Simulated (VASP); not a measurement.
# Hg4Pt (Im-3m) in VASP: a series of runs, part 2 of 2

VASP 6.6.1. The steps go on from the part before.

### 3 Single point, PBEsol

This run uses another cell than the first one, of 23.36 Å³/atom, 1.032 times its volume.

The input, INCAR:

```
SYSTEM = Hg4Pt
ALGO = Normal ; EDIFF = 1E-7
ENCUT = 520 ; GGA = PS
ISIF = 2 ; ISMEAR = -1
LASPH = .True. ; LCHARG = .False.
LREAL = .False. ; LWAVE = .False.
NBANDS = 37 ; NELM = 60
PREC = Accurate ; SIGMA = 0.05
```

The input, KPOINTS:

```
k-points
0
Gamma
  5 5 5
  0 0 0
```

The input, POSCAR:

```
Hg4Pt
1.0
   -3.0792436684      3.0792436684      3.0792436684
    3.0792436684     -3.0792436684      3.0792436684
    3.0792436684      3.0792436684     -3.0792436684
Hg Pt
4 1
Direct
    0.5000000000      0.5000000000      0.5000000000
    0.5000000000      0.0000000000      0.0000000000
    0.0000000000      0.0000000000      0.5000000000
    0.0000000000      0.5000000000      0.0000000000
    0.0000000000      0.0000000000      0.0000000000
```

Potentials or basis: VASP PAW PBE potentials, release 64 (Hg, Pt).

Started as:

```sh
$ cat potpaw_PBE.64/Hg/POTCAR potpaw_PBE.64/Pt/POTCAR > POTCAR
$ mpirun -np 1 vasp_std > vasp.out
```

OUTCAR:

```text
SYSTEM = Hg4Pt
   EDIFF = 1E-7
   ENCUT = 520
   GGA = PS
   ISIF = 2
   ISMEAR = -1
   LASPH = .True.
   LREAL = .False.
   NELM = 60
   PREC = Accurate

 ion  position               nearest neighbor table
   1  0.500  0.500  0.500-   5 2.67   5 2.67   4 3.08   2 3.08   2 3.08   4 3.08   3 3.08   3 3.08

   2  0.500  0.000  0.000-   5 2.67   5 2.67   4 3.08   1 3.08   1 3.08   3 3.08   3 3.08   4 3.08

   3  0.000  0.000  0.500-   5 2.67   5 2.67   4 3.08   1 3.08   2 3.08   4 3.08   2 3.08   1 3.08

   4  0.000  0.500  0.000-   5 2.67   5 2.67   3 3.08   1 3.08   2 3.08   3 3.08   1 3.08   2 3.08

   5  0.000  0.000  0.000-   1 2.67   2 2.67   3 2.67   4 2.67   3 2.67   4 2.67   2 2.67   1 2.67

  LATTYP: Found a body centered cubic cell.
 ALAT       =     6.1584873368

  Lattice vectors:

 A1 = (  -3.0792436684,   3.0792436684,   3.0792436684)
 A2 = (   3.0792436684,  -3.0792436684,   3.0792436684)
 A3 = (   3.0792436684,   3.0792436684,  -3.0792436684)

Analysis of symmetry for initial positions (statically):
[... 161 lines left out ...]
  energy without entropy =       -9.72579134  energy(sigma->0) =       -9.73337877

 E-fermi :   3.5504     XC(G=0): -10.8636

 val. band max:        3.5206337373   @ k =   0.2000   0.0000   0.0000
 cond. band min:       3.6259274763   @ k =  -0.4000   0.4000   0.4000
 fundamental gap:      0.1052937390
 Fermi energy:         3.5503643270

 k-point     1 :       0.0000    0.0000    0.0000
  band No.  band energies     occupation
      1      -6.3990      2.00000
      2      -5.0484      2.00000
      3      -5.0484      2.00000
      4      -4.9662      2.00000
      5      -4.9662      2.00000
      6      -4.9662      2.00000
[... 389 lines left out ...]
     36      10.6137      0.00000
     37      13.3973      0.00000

------------------------ aborting loop because EDIFF is reached ----------------------------------------

  FORCE on cell =-STRESS in cart. coord.  units (eV):
  Direction    XX          YY          ZZ          XY          YZ          ZX
  --------------------------------------------------------------------------------------
  -------------------------------------------------------------------------------------
  Total        2.5617065      2.5617065      2.5617065     -0.0000000     -0.0000000      0.0000000
  in kB       35.1437251     35.1437251     35.1437251     -0.0000000     -0.0000000      0.0000000
  external PRESSURE =      35.1437251 kB  Pullay stress =       0.0000000 kB

 VOLUME and BASIS-vectors are now :
 -----------------------------------------------------------------------------
  energy-cutoff  :      520.00
  volume of cell :      116.79
      direct lattice vectors                 reciprocal lattice vectors
    -3.079243668  3.079243668  3.079243668     0.000000000  0.162377536  0.162377536
     3.079243668 -3.079243668  3.079243668     0.162377536  0.000000000  0.162377536
     3.079243668  3.079243668 -3.079243668     0.162377536  0.162377536  0.000000000

 POSITION                                       TOTAL-FORCE (eV/Angst)
 -----------------------------------------------------------------------------------
      1.53962      1.53962      1.53962         0.000000      0.000000     -0.000000
     -1.53962      1.53962      1.53962         0.000000     -0.000000      0.000000
      1.53962      1.53962     -1.53962        -0.000000      0.000000     -0.000000
      1.53962     -1.53962      1.53962         0.000000     -0.000000      0.000000
      0.00000      0.00000      0.00000         0.000000     -0.000000     -0.000000
 -----------------------------------------------------------------------------------
    total drift:                                0.000000     -0.000000      0.000000

  FREE ENERGIE OF THE ION-ELECTRON SYSTEM (eV)
  ---------------------------------------------------
  free  energy   TOTEN  =        -9.7409661913 eV

  energy  without entropy=       -9.7257913427  energy(sigma->0) =       -9.73337877
```

stdout:

```text
POSCAR found type information on POSCAR HgPt
 POSCAR found :  2 types and       5 ions
 scaLAPACK will be used
 -----------------------------------------------------------------------------
|                                                                             |
|                                                                             |
|     You enforced a specific xc type in the INCAR file but a different       |
|     I HOPE YOU KNOW WHAT YOU ARE DOING!                                     |
|                                                                             |
 -----------------------------------------------------------------------------

 LDA part: xc-table for (Slater+PW92), standard interpolation
 POSCAR, INCAR and KPOINTS ok, starting setup
 FFT: planning ... GRIDC
 FFT: planning ... GRID_SOFT
 FFT: planning ... GRID
 WAVECAR not read
 entering main loop
```

Run time: 71 s. Hardware: 1 thread of AMD EPYC 7R13, shared host; peak memory 0.22 GiB.

What came out:

| Quantity | Value |
| --- | --- |
| Free energy | -9.7410 eV |
| Pressure | 3.5 GPa |
| Band gap on the k mesh | zero (band 29 reaches 3.52 eV, above the bottom of band 30 at 2.96 eV) |

Caveat: the PAW data sets were made with another functional, which shifts forces and pressure a little; spin-orbit coupling is left out, which moves the levels of the heavy elements.

### 4 Single point, PBEsol

This run uses another cell than the first one, of 24.07 Å³/atom, 1.063 times its volume.

The input, INCAR:

```
SYSTEM = Hg4Pt
  PREC = Accurate
  ENCUT = 520
  EDIFF = 1E-7
  ISMEAR = -1
  SIGMA = 0.05
  LREAL = .FALSE.
  LASPH = .TRUE.
  NELM = 100
  ALGO = Normal
  ISIF = 2
  LWAVE = .FALSE.
  LCHARG = .FALSE.
  GGA = PS
  NBANDS = 37
```

The input, KPOINTS:

```
regular mesh
0
G
  5 5 5
  0 0 0
```

Changes to POSCAR since step 3:

```diff
@@ -2,5 +2,5 @@
 1.0
-   -3.0792436684      3.0792436684      3.0792436684
-    3.0792436684     -3.0792436684      3.0792436684
-    3.0792436684      3.0792436684     -3.0792436684
+   -3.1103492451      3.1103492451      3.1103492451
+    3.1103492451     -3.1103492451      3.1103492451
+    3.1103492451      3.1103492451     -3.1103492451
 Hg Pt
```

Started as:

```sh
$ cat potpaw_PBE.64/Hg/POTCAR potpaw_PBE.64/Pt/POTCAR > POTCAR
$ mpirun -np 1 vasp_std > vasp.out
```

Wall time 65 s (1 thread of AMD EPYC 7R13, shared host); peak memory 0.22 GiB.

The run converged. Its results:

```yaml
Free_energy: -9.7885 eV
Pressure: 0.6 GPa
Band_gap_on_the_k_mesh: zero (band 29 reaches 3.30 eV, above the bottom of band 30 at 2.76 eV)
```

Levels at points of the mesh, in eV from the Fermi level:
| k point | band 25 | band 26 | band 27 | band 28 | band 29 | band 30 | band 31 | band 32 | band 33 | band 34 |
| --- | --- | --- | --- | --- | --- | --- | --- | --- | --- | --- |
| (0.00, 0.00, 0.00) | -2.43 | -2.43 | -0.22 | -0.22 | -0.22 | 0.89 | 0.89 | 0.89 | 1.52 | 1.52 |

Caveat: the PAW data sets were made with another functional, which shifts forces and pressure a little; spin-orbit coupling is left out, which moves the levels of the heavy elements.

### 5 Summary

| cell | gap on the mesh (eV) | pressure (GPa) |
| --- | --- | --- |
| a = 5.278 Å, angles 109.5°, 5 atoms | none | 7.0 |
| a = 5.333 Å, angles 109.5°, 5 atoms | none | 3.5 |
| a = 5.387 Å, angles 109.5°, 5 atoms | none | 0.6 |

Alike in all rows: task single point; level PBEsol; potentials or basis VASP PAW PBE potentials, release 64 (Hg, Pt); no spin polarisation; k mesh 5 × 5 × 5; cutoff (eV) 520; smearing fermi-dirac 0.05 eV.

Caveats: the PAW data sets were made with another functional, which shifts forces and pressure a little; spin-orbit coupling is left out, which moves the levels of the heavy elements.

Absolute energies hang on the potentials; compare differences alone.
